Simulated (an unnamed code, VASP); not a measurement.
# HfO2: VASP beside the unnamed code

Wanted: the spread between two codes on one cell, functional and k mesh.

Calculated with the unnamed code; plane waves, with VASP 6.6.1 beside it; single point at PBEsol.

**1. The starting structure**

The cell holds 48 atoms: 16 Hf and 32 O. Cell: a = 9.069 Å, b = 8.081 Å, c = 9.069 Å, α = 110.8°, β = 113.9°, γ = 108.2°. It derives from HfO2.

**2. VASP: single point, PBEsol**

With cell and atoms fixed, the geometry can't cause a difference; cores, projectors, grids and the points listed under the comparison can.

Lines of VASP's logs that name or quote its potential files are left out.

Input file INCAR:

```
SYSTEM = HfO2
PREC = Normal
ENCUT = 400
EDIFF = 1E-05
NELM = 120
ISMEAR = 0
SIGMA = 0.05
LREAL = Auto
ALGO = Fast
GGA = PS
NBANDS = 168
LASPH = .TRUE.
LORBIT = 11
LWAVE = .FALSE.
LCHARG = .FALSE.
KPAR = 4
NCORE = 2
```

Input file POSCAR:

```
HfO2
1.0
   -5.7286590117      4.9488893862      4.9933423155
    4.0419532783     -4.9488893862      4.9469212033
    5.7286590117      4.9488893862     -4.9933423155
Hf O
16 32
Direct
    0.5818768185      0.4923264218      0.3670382720
    0.0818768185      0.9923264218      0.3670382720
    0.0818768185      0.4923264218      0.8670382720
    0.5818768185      0.9923264218      0.8670382720
    0.8747118502      0.7576735782      0.8395503967
    0.3747118502      0.2576735782      0.8395503967
    0.3747118502      0.7576735782      0.3395503967
    0.8747118501      0.2576735782      0.3395503967
    0.4181231815      0.5076735782      0.6329617280
    0.9181231815      0.0076735782      0.6329617281
    0.9181231816      0.5076735782      0.1329617281
    0.4181231816      0.0076735782      0.1329617281
    0.1252881499      0.2423264218      0.1604496034
    0.6252881498      0.7423264218      0.1604496034
    0.6252881498      0.2423264218      0.6604496034
    0.1252881498      0.7423264218      0.6604496034
    0.5048688138      0.4563200201      0.1176422928
    0.0048688138      0.9563200201      0.1176422928
    0.0048688139      0.4563200201      0.6176422929
    0.5048688139      0.9563200201      0.6176422929
    0.6613222727      0.7936799799      0.7985487938
    0.1613222728      0.2936799799      0.7985487938
    0.1613222727      0.7936799799      0.2985487938
    0.6613222727      0.2936799799      0.2985487938
    0.4951311861      0.5436799799      0.8823577072
    0.9951311861      0.0436799799      0.8823577072
    0.9951311862      0.5436799799      0.3823577072
    0.4951311861      0.0436799799      0.3823577072
    0.3386777272      0.2063200201      0.2014512063
    0.8386777272      0.7063200201      0.2014512062
    0.8386777273      0.2063200201      0.7014512063
    0.3386777272      0.7063200201      0.7014512062
    0.8616918761      0.7143103303      0.5947293404
    0.3616918761      0.2143103304      0.5947293404
    0.3616918761      0.7143103303      0.0947293404
    0.8616918761      0.2143103303      0.0947293404
    0.3804190100      0.5356896696      0.3973815458
    0.8804190100      0.0356896697      0.3973815458
    0.8804190100      0.5356896696      0.8973815458
    0.3804190100      0.0356896697      0.8973815458
    0.1383081239      0.2856896697      0.4052706597
    0.6383081239      0.7856896697      0.4052706597
    0.6383081239      0.2856896696      0.9052706596
    0.1383081239      0.7856896696      0.9052706597
    0.6195809900      0.4643103303      0.6026184543
    0.1195809900      0.9643103304      0.6026184543
    0.1195809900      0.4643103303      0.1026184543
    0.6195809900      0.9643103303      0.1026184543
```

Input file KPOINTS:

```
Automatic mesh
0
Gamma
2 2 2
0 0 0
```

The projector-augmented-wave data sets are Hf and O (PBE family, release 64).

Command:

```console
mpirun -np 8 vasp_std
```

Numbers of over 12 decimals in the logs are rounded to 6 here.

The program printed:

```text
[banner, memory and clock lines left out]
running    8 mpi-ranks, on    1 nodes
[...]
|                                                                             |
|               ----> ADVICE to this user running VASP <----                  |
|                                                                             |
|     You enforced a specific xc type in the INCAR file but a different       |
|     [... a line on the potential file left out ...]
|     I HOPE YOU KNOW WHAT YOU ARE DOING!                                     |
|                                                                             |

 LDA part: xc-table for (Slater+PW92), standard interpolation
 POSCAR, INCAR and KPOINTS ok, starting setup
[...]
entering main loop
       N       E                     dE             d eps       ncg     rms          rms(c)
DAV:   1     0.124245487937E+04    0.12425E+04   -0.11800E+05  2016   0.118E+03
DAV:   2    -0.478698416865E+03   -0.17212E+04   -0.16563E+04  2480   0.295E+02
DAV:   3    -0.578061996007E+03   -0.99364E+02   -0.98711E+02  2448   0.754E+01
DAV:   4    -0.579476372887E+03   -0.14144E+01   -0.14102E+01  2448   0.933E+00
[...]
RMM:  15    -0.503334039975E+03   -0.34726E-04   -0.48216E-04  2494   0.451E-02    0.310E-02
RMM:  16    -0.503334020614E+03    0.19361E-04   -0.99275E-05  2399   0.217E-02    0.132E-02
RMM:  17    -0.503334020645E+03   -0.31359E-07   -0.14714E-05  1777   0.722E-03
   1 F= -.50333402E+03 E0= -.50333402E+03  d E =-.135093E-18
```

Parts of OUTCAR (step 2):

```text
  Total      112.9108265    113.9864292    108.8088868      0.0000000      0.0000000      9.4199217
  in kB      376.6769169    380.2651885    362.9926137      0.0000000      0.0000000     31.4253925
  external PRESSURE =     373.3115730 kB  Pullay stress =       0.0000000 kB

 POSITION                                       TOTAL-FORCE (eV/Angst)
 -----------------------------------------------------------------------------------
      0.75922      2.25961      3.50826         0.853608      0.339513      0.477287
      5.64453     -2.68928      3.48505         0.853608      0.339513      0.477287
      6.48788      2.25961     -1.48508         0.853608      0.339513      0.477287
      5.64453      2.25961      3.48505         0.853608      0.339513      0.477287
      2.86105      4.73405      3.92372        -0.853608      0.339513     -0.477287
      3.70441      4.73405     -1.04641        -0.853608      0.339513     -0.477287
      2.86105     -0.21484      3.92372        -0.853608      0.339513     -0.477287
     -2.02425      4.73405      3.94694        -0.853608      0.339513     -0.477287
      3.28273      2.68928      1.43866        -0.853608     -0.339513     -0.477287
     -1.60258      7.63817      1.46187        -0.853608     -0.339513     -0.477287
     -2.44593      2.68928      6.43200        -0.853608     -0.339513     -0.477287
     -1.60258      2.68928      1.46187        -0.853608     -0.339513     -0.477287
      1.18090      0.21484      1.02320         0.853608     -0.339513      0.477287
      0.33755      0.21484      5.99333         0.853608     -0.339513      0.477287
[...]
-----------------------------------------------------------------------------------
    total drift:                               -0.000003      0.000001      0.000012

  FREE ENERGIE OF THE ION-ELECTRON SYSTEM (eV)
  ---------------------------------------------------
  free  energy   TOTEN  =      -503.3340206453 eV

  energy  without entropy=     -503.3340206453  energy(sigma->0) =     -503.33402065

[... 1 further part left out ...]
```

The run ends at a pressure of 37.33 GPa, with forces up to 1.0 eV/Å.

**3. The unnamed code: single point, PBEsol**

The unnamed code runs on its default PAW (the set named soft_2) files.

The same cell, functional, mesh and smearing now go to the unnamed code, which takes its cutoff from its data sets.

Input file input.yaml:

```yaml
crystal:
  lattice:
    - [-5.7286590117, 4.9488893862, 4.9933423155]
    - [4.0419532783, -4.9488893862, 4.9469212033]
    - [5.7286590117, 4.9488893862, -4.9933423155]
  atoms:
    - { symbol: Hf, position: [0.5818768185, 0.4923264218, 0.367038272] }
    - { symbol: Hf, position: [0.0818768185, 0.9923264218, 0.367038272] }
    - { symbol: Hf, position: [0.0818768185, 0.4923264218, 0.867038272] }
    - { symbol: Hf, position: [0.5818768185, 0.9923264218, 0.867038272] }
    - { symbol: Hf, position: [0.8747118502, 0.7576735782, 0.8395503967] }
    - { symbol: Hf, position: [0.3747118502, 0.2576735782, 0.8395503967] }
    - { symbol: Hf, position: [0.3747118502, 0.7576735782, 0.3395503967] }
    - { symbol: Hf, position: [0.8747118501, 0.2576735782, 0.3395503967] }
    - { symbol: Hf, position: [0.4181231815, 0.5076735782, 0.632961728] }
    - { symbol: Hf, position: [0.9181231815, 0.0076735782, 0.6329617281] }
    - { symbol: Hf, position: [0.9181231816, 0.5076735782, 0.1329617281] }
    - { symbol: Hf, position: [0.4181231816, 0.0076735782, 0.1329617281] }
    - { symbol: Hf, position: [0.1252881499, 0.2423264218, 0.1604496034] }
    - { symbol: Hf, position: [0.6252881498, 0.7423264218, 0.1604496034] }
    - { symbol: Hf, position: [0.6252881498, 0.2423264218, 0.6604496034] }
    - { symbol: Hf, position: [0.1252881498, 0.7423264218, 0.6604496034] }
    - { symbol: O, position: [0.5048688138, 0.4563200201, 0.1176422928] }
    - { symbol: O, position: [0.0048688138, 0.9563200201, 0.1176422928] }
    - { symbol: O, position: [0.0048688139, 0.4563200201, 0.6176422929] }
    - { symbol: O, position: [0.5048688139, 0.9563200201, 0.6176422929] }
    - { symbol: O, position: [0.6613222727, 0.7936799799, 0.7985487938] }
    - { symbol: O, position: [0.1613222728, 0.2936799799, 0.7985487938] }
    - { symbol: O, position: [0.1613222727, 0.7936799799, 0.2985487938] }
    - { symbol: O, position: [0.6613222727, 0.2936799799, 0.2985487938] }
    - { symbol: O, position: [0.4951311861, 0.5436799799, 0.8823577072] }
    - { symbol: O, position: [0.9951311861, 0.0436799799, 0.8823577072] }
    - { symbol: O, position: [0.9951311862, 0.5436799799, 0.3823577072] }
    - { symbol: O, position: [0.4951311861, 0.0436799799, 0.3823577072] }
    - { symbol: O, position: [0.3386777272, 0.2063200201, 0.2014512063] }
    - { symbol: O, position: [0.8386777272, 0.7063200201, 0.2014512062] }
    - { symbol: O, position: [0.8386777273, 0.2063200201, 0.7014512063] }
    - { symbol: O, position: [0.3386777272, 0.7063200201, 0.7014512062] }
    - { symbol: O, position: [0.8616918761, 0.7143103303, 0.5947293404] }
    - { symbol: O, position: [0.3616918761, 0.2143103304, 0.5947293404] }
    - { symbol: O, position: [0.3616918761, 0.7143103303, 0.0947293404] }
    - { symbol: O, position: [0.8616918761, 0.2143103303, 0.0947293404] }
    - { symbol: O, position: [0.38041901, 0.5356896696, 0.3973815458] }
    - { symbol: O, position: [0.88041901, 0.0356896697, 0.3973815458] }
    - { symbol: O, position: [0.88041901, 0.5356896696, 0.8973815458] }
    - { symbol: O, position: [0.38041901, 0.0356896697, 0.8973815458] }
    - { symbol: O, position: [0.1383081239, 0.2856896697, 0.4052706597] }
    - { symbol: O, position: [0.6383081239, 0.7856896697, 0.4052706597] }
    - { symbol: O, position: [0.6383081239, 0.2856896696, 0.9052706596] }
    - { symbol: O, position: [0.1383081239, 0.7856896696, 0.9052706597] }
    - { symbol: O, position: [0.61958099, 0.4643103303, 0.6026184543] }
    - { symbol: O, position: [0.11958099, 0.9643103304, 0.6026184543] }
    - { symbol: O, position: [0.11958099, 0.4643103303, 0.1026184543] }
    - { symbol: O, position: [0.61958099, 0.9643103303, 0.1026184543] }
hamiltonian:
  xc: pbesol
  pseudopotentials: { kind: paw }
kpoints:
  mp_grid: { grid: [2, 2, 2] }
scf:
  occupations: { method: gaussian, width: 0.05 }
  n_extra_bands: 16
output:
  forces: true
  stress: true
  eigenvalues: true
  write_density: true
  write_potential: true
  elf: true
  volumetric_format: npy
```

Command:

```console
dft run input.yaml --threads 8 --pin off --max-ram 18432MiB --backend cpu --events-out ev --progress --plain --runs-dir out
```

The program printed:

```text
scf.n_extra_bands = 16 over 304 filled bands (N_el = 608.0): the run solves 320 bands
Engine: dft, aarch64-unknown-linux-gnu
Pseudopotentials: kind: paw
Pseudopotential: Hf, paw, valence charge 26, recommended cutoff 420 eV (normal), Hf.paw
Pseudopotential: O, paw, valence charge 6, recommended cutoff 420 eV (normal), O.paw
Functional definition: PBEsol
  exchange = pbesol_x
  correlation = pbesol_c
Crystal: 48 atoms, lattice volume = 480.261 Å³
Basis set: ecut = 420 eV, 9399 PW (Γ), exchange–correlation on 128×120×128 points (8 copies of the dense FFT grid, shifted against one another)
Bands: 320, of which v1, the nominal top of the filled ones, is band 304 counted from 1 (303 counted from 0)
Symmetry: 16 space group operations
Space group: P21/c (ITA 14), of the structure as read, at distance tolerance 7.8e-5 Å
k-points: 6 of 8
Non-local potential: Hf, projectors of the file, l = 0: 3, l = 1: 2, l = 2: 2, l = 3: 3
Non-local potential: O, projectors of the file, l = 0: 2, l = 1: 2, l = 2: 1
PAW form: soft (Blöchl's): semilocal exchange-correlation on the pseudo side does not see the compensation charge
PAW frozen core: Hf, regenerated for the run's functional, and the local potential with it (the file was generated under x = pbe(κ = 0.804, μ = 0.219515), c = pbe(β = 0.066725))
PAW frozen core: O, regenerated for the run's functional, and the local potential with it (the file was generated under x = pbe(κ = 0.804, μ = 0.219515), c = pbe(β = 0.066725))
PAW one-centre angular grid: Hf, 590 points (default); XC on 64 Gauss nodes
PAW one-centre angular grid: O, 110 points (default); XC on 64 Gauss nodes
Initial density: superposition of atomic densities (neutral atoms: chi_scale 0, normalization atom), corrected by the library's trained network
Initial wavefunctions: pseudopotential atomic-orbital guess
Functional: x = pbesol(κ = 0.804, μ = 0.123457), c = pbesol(β = 0.046)
SCF iter   1: F=—  HF=-267596.518540 eV  |F-HF|=—  |Δ(HF+E_count)|=         —  Δρ=1.91e-2  dr2=1.32e0  ethr=1.77e-3  ⟨swp⟩=5.3  Hψ=6520  notcnv=0
preconditioner: auto → Resta (q_TF=auto, 2.838 Å⁻¹)  ε∞=7.0  [insulator: Δε(μ)=4.126 eV  Ē_g=16.626 eV  σ=0.050 eV  W_gap=1.00  n_scr=186 (ndim 8)  ℏωp=40.7 eV  f_vac=0.059  D(μ)=0.00/eV (n_scr^D=0)  ε∞_Penn≈7.0]
SCF iter   2: F=—  HF=-267596.157610 eV  |F-HF|=—  |Δ(HF+E_count)|=   3.61e-1  Δρ=2.96e-3  dr2=2.10e-2  ethr=2.17e-4  ⟨swp⟩=2.0  Hψ=3881  notcnv=0  defer=56
SCF iter   3: F=—  HF=-267596.160439 eV  |F-HF|=—  |Δ(HF+E_count)|=   2.83e-3  Δρ=1.62e-3  dr2=6.44e-3  ethr=3.46e-6  ⟨swp⟩=2.8  Hψ=4269  notcnv=0  defer=56
SCF iter   4: F=—  HF=-267596.161758 eV  |F-HF|=—  |Δ(HF+E_count)|=   1.32e-3  Δρ=7.53e-4  dr2=1.68e-3  ethr=1.06e-6  ⟨swp⟩=2.0  Hψ=3614  notcnv=0  defer=56
SCF iter   5: F=—  HF=-267596.161739 eV  |F-HF|=—  |Δ(HF+E_count)|=   1.88e-5  Δρ=1.66e-4  dr2=1.07e-4  ethr=2.76e-7  ⟨swp⟩=2.5  Hψ=3710  notcnv=0  defer=56
SCF iter   6: F=—  HF=-267596.161695 eV  |F-HF|=—  |Δ(HF+E_count)|=   4.36e-5  Δρ=5.29e-5  dr2=1.19e-5  ethr=1.76e-8  ⟨swp⟩=2.0  Hψ=3688  notcnv=0  defer=56
SCF iter   7: F=—  HF=-267596.162646 eV  |F-HF|=—  |Δ(HF+E_count)|=   9.51e-4  Δρ=2.93e-5  dr2=3.01e-6  ethr=1.96e-9  ⟨swp⟩=2.0  Hψ=3304  notcnv=0  defer=56
SCF iter   8: F=—  HF=-267596.162646 eV  |F-HF|=—  |Δ(HF+E_count)|=   2.21e-8  Δρ=5.09e-6  dr2=1.34e-7  ethr=4.94e-10  ⟨swp⟩=2.0  Hψ=3304  notcnv=0  defer=56
SCF iter   9: F=-267596.162646 eV  HF=-267596.162646 eV  |F-HF|=1.34e-9  |Δ(HF+E_count)|=   7.05e-8  Δρ=2.14e-6  dr2=2.16e-8  ethr=1.64e-11  ⟨swp⟩=14.8  Hψ=16830  notcnv=0
SCF 1 converged in 9 iterations: F = -267596.162646 eV  dr2 = 2.16e-8
  greatest PAW one-centre occupation: 0.999 electrons in one spin orbital (limit 2), on the Hf atom at site 7 (counted from 0), in its partial waves of l = 3
SCF converged after 9 iterations
Free energy (F): -267596.162646 eV
Harris-Foulkes:  -267596.162646 eV  (|F-HF|=1.34e-9)
Internal energy: -267596.162646 eV  (E = F + TS)
E sigma→0 (E₀):  -267596.162646 eV
Fermi energy:    18.915169 eV
--- Per-component energies (eV) ---
  E_band       = 1856.483529
  E_kinetic    = 12579.259761
  E_local      = -92169.294893  (includes V_loc(G=0)·N_el)
  E_nonlocal   = -18208.835604
  E_hartree    = 42752.894860
  E_xc         = -7159.986346
  E_vxc        = -7334.534216  (∫ρ·V_xc dr)
  E_paw        = -113850.469718  (= ΣΔE_a)
  E_vpaw       = 21483.993716  (= ΣTr[D̂ρ^β])
  E_aug_tail   = 0.080528  (compensation charges beyond the density's cutoff)
  E_ewald      = -91560.957912
  E_core_change = 21.146678  (= ΣΔE_core)
  E_smearing   = -0.000000  (= −TS)
  E_closure    = -0.000000  (closes the sum)
  Σ components = -267596.162646   (vs F -267596.162646, Δ=0.00e0)
--- Forces (eV/Å), atoms counted from 1 ---
  atom   1  Hf     0.81631431     0.32625660     0.56787803
  atom   2  Hf     0.81631431     0.32625660     0.56787803
  atom   3  Hf     0.81631431     0.32625660     0.56787803
  atom   4  Hf     0.81631431     0.32625660     0.56787803
  atom   5  Hf    -0.81631431     0.32625660    -0.56787803
  atom   6  Hf    -0.81631431     0.32625660    -0.56787803
  atom   7  Hf    -0.81631431     0.32625660    -0.56787803
  atom   8  Hf    -0.81631431     0.32625660    -0.56787803
  atom   9  Hf    -0.81631431    -0.32625660    -0.56787803
  atom  10  Hf    -0.81631431    -0.32625660    -0.56787803
  atom  11  Hf    -0.81631431    -0.32625660    -0.56787803
  atom  12  Hf    -0.81631431    -0.32625660    -0.56787803
  atom  13  Hf     0.81631431    -0.32625660     0.56787803
  atom  14  Hf     0.81631431    -0.32625660     0.56787803
  atom  15  Hf     0.81631431    -0.32625660     0.56787803
  atom  16  Hf     0.81631431    -0.32625660     0.56787803
  atom  17  O     -0.16505681     0.00646859    -0.56854459
  atom  18  O     -0.16505681     0.00646859    -0.56854459
  atom  19  O     -0.16505681     0.00646859    -0.56854459
  atom  20  O     -0.16505681     0.00646859    -0.56854459
  atom  21  O      0.16505681     0.00646859     0.56854459
  atom  22  O      0.16505681     0.00646859     0.56854459
  atom  23  O      0.16505681     0.00646859     0.56854459
  atom  24  O      0.16505681     0.00646859     0.56854459
[...]
atom  41  O      0.64070081    -0.04387040    -0.08053694
  atom  42  O      0.64070081    -0.04387040    -0.08053694
  atom  43  O      0.64070081    -0.04387040    -0.08053694
  atom  44  O      0.64070081    -0.04387040    -0.08053694
  atom  45  O     -0.64070081    -0.04387040     0.08053694
  atom  46  O     -0.64070081    -0.04387040     0.08053694
  atom  47  O     -0.64070081    -0.04387040     0.08053694
  atom  48  O     -0.64070081    -0.04387040     0.08053694
  max |Σ_I F_I| component: 1.12e-15 eV/Å
--- Stress (GPa, compression-positive) ---
       44.424586       0.000000       3.086737
        0.000000      44.651842      -0.000000
        3.086737      -0.000000      43.482923
  P = ⅓ Tr σ = 44.1865 GPa (441.865 kbar)
--- Band table (eV; the first three rows and the last of 6) ---
  k-point 0: bands = [... 300 lower, 16.2357, 16.3648, 16.7139, 16.7467, 21.4978, 21.4978, 21.6648, 21.9134, ... 12 higher]
  k-point 1: bands = [... 300 lower, 16.3812, 16.3812, 16.3980, 16.3980, 21.6044, 21.6044, 21.6649, 21.6649, ... 12 higher]
  k-point 2: bands = [... 300 lower, 16.3834, 16.3834, 16.6269, 16.6269, 21.4004, 21.4004, 21.9168, 21.9168, ... 12 higher]
  k-point 5: bands = [... 300 lower, 16.3791, 16.3820, 16.3820, 16.6357, 21.0837, 21.6248, 21.6248, 21.9731, ... 12 higher]
```

Wall time 34 s (8 threads of Arm Neoverse N1, shared host); peak memory 4.3 GiB; 4.4 min of CPU time.

Reading the cycles: dr2 is the Hartree energy of the density residual (eV), the measure of convergence; HF is the Harris–Foulkes estimate of the energy, which meets the free energy F at convergence.

The run ends at a pressure of 44.19 GPa, with forces up to 1.0 eV/Å.

**4. Differences**

Known differences besides the PAW data sets themselves: the data sets hold 608 valence electrons in the unnamed code (default PAW (the set named soft_2) files) and 256 in VASP; the cutoff is 420 eV in the unnamed code and 400 eV in VASP (PREC = Normal, projectors in real space); the unnamed code makes its cores anew for this functional, VASP keeps those of its PBE data sets. Total energies have different zeros and are not compared.

The two programs side by side:

```tsv
quantity	unnamed code	VASP	difference
pressure (GPa)	44.19	37.33	+6.86
gap on the k mesh (eV)	4.337	4.322	+0.014
```

Forces on 10 of the 48 atoms, picked by the larger force of the two programs (eV/Å; atoms numbered as in POSCAR):

```tsv
atom	unnamed code x, y, z	VASP x, y, z
Hf5	-0.816, 0.326, -0.568	-0.854, 0.340, -0.477
Hf6	-0.816, 0.326, -0.568	-0.854, 0.340, -0.477
Hf7	-0.816, 0.326, -0.568	-0.854, 0.340, -0.477
Hf8	-0.816, 0.326, -0.568	-0.854, 0.340, -0.477
Hf9	-0.816, -0.326, -0.568	-0.854, -0.340, -0.477
Hf11	-0.816, -0.326, -0.568	-0.854, -0.340, -0.477
Hf12	-0.816, -0.326, -0.568	-0.854, -0.340, -0.477
Hf13	0.816, -0.326, 0.568	0.854, -0.340, 0.477
Hf15	0.816, -0.326, 0.568	0.854, -0.340, 0.477
Hf16	0.816, -0.326, 0.568	0.854, -0.340, 0.477
```

The forces differ by 44 meV/Å r.m.s., which is 9.7 % of the r.m.s. force of 0.45 eV/Å (both taken over all components). The unnamed code's pressure holds a Pulay correction of 0.93 GPa; VASP's holds none.

**5. Further runs**

The difference is large enough to ask for its cause, so further runs change the set-up of one program at a time, as the table lists.

```tsv
run	r.m.s. force difference (% of the r.m.s. force)
as above	9.7
cores kept as stored, as VASP does, whose cores stay as stored	9.7
The unnamed code's larger PAW set (cutoff 900 eV)	10
norm-conserving potentials (cutoff 1143 eV)	17
```

Wall times of the further runs, in the table's order: the unnamed code 24 s, the unnamed code 2 min and the unnamed code 61 s, on 8 threads of Arm Neoverse N1, shared host.

**6. What came out**

* r.m.s. force difference (single point, PBEsol): 9.7 % of the r.m.s. force
* difference in pressure (single point, PBEsol): 6.9 GPa

In words: The difference in pressure is 6.9 GPa (single point, PBEsol), beyond the 1 GPa picked in this series as the mark of a large difference. Also far apart in the single point, PBEsol pair: the difference in pressure, 6.9 GPa. For single point, PBEsol: no further run halves the r.m.s. force difference; only the unnamed code's side was varied. How closely two codes agree says nothing of how well the functional describes the real material.

[Lines on the potential files, build, host, timing and source positions are cut from VASP's logs without a mark.]

[Logs are printed without paths, hosts, clocks, repeated set-up lines and the standing remarks that a program may print on its own settings, such as how far it seeks lower states.]

[Hosts, paths, dates, database ids (printed as entryN), source tags and the programs' standing remarks are cut or masked in the printed files.]
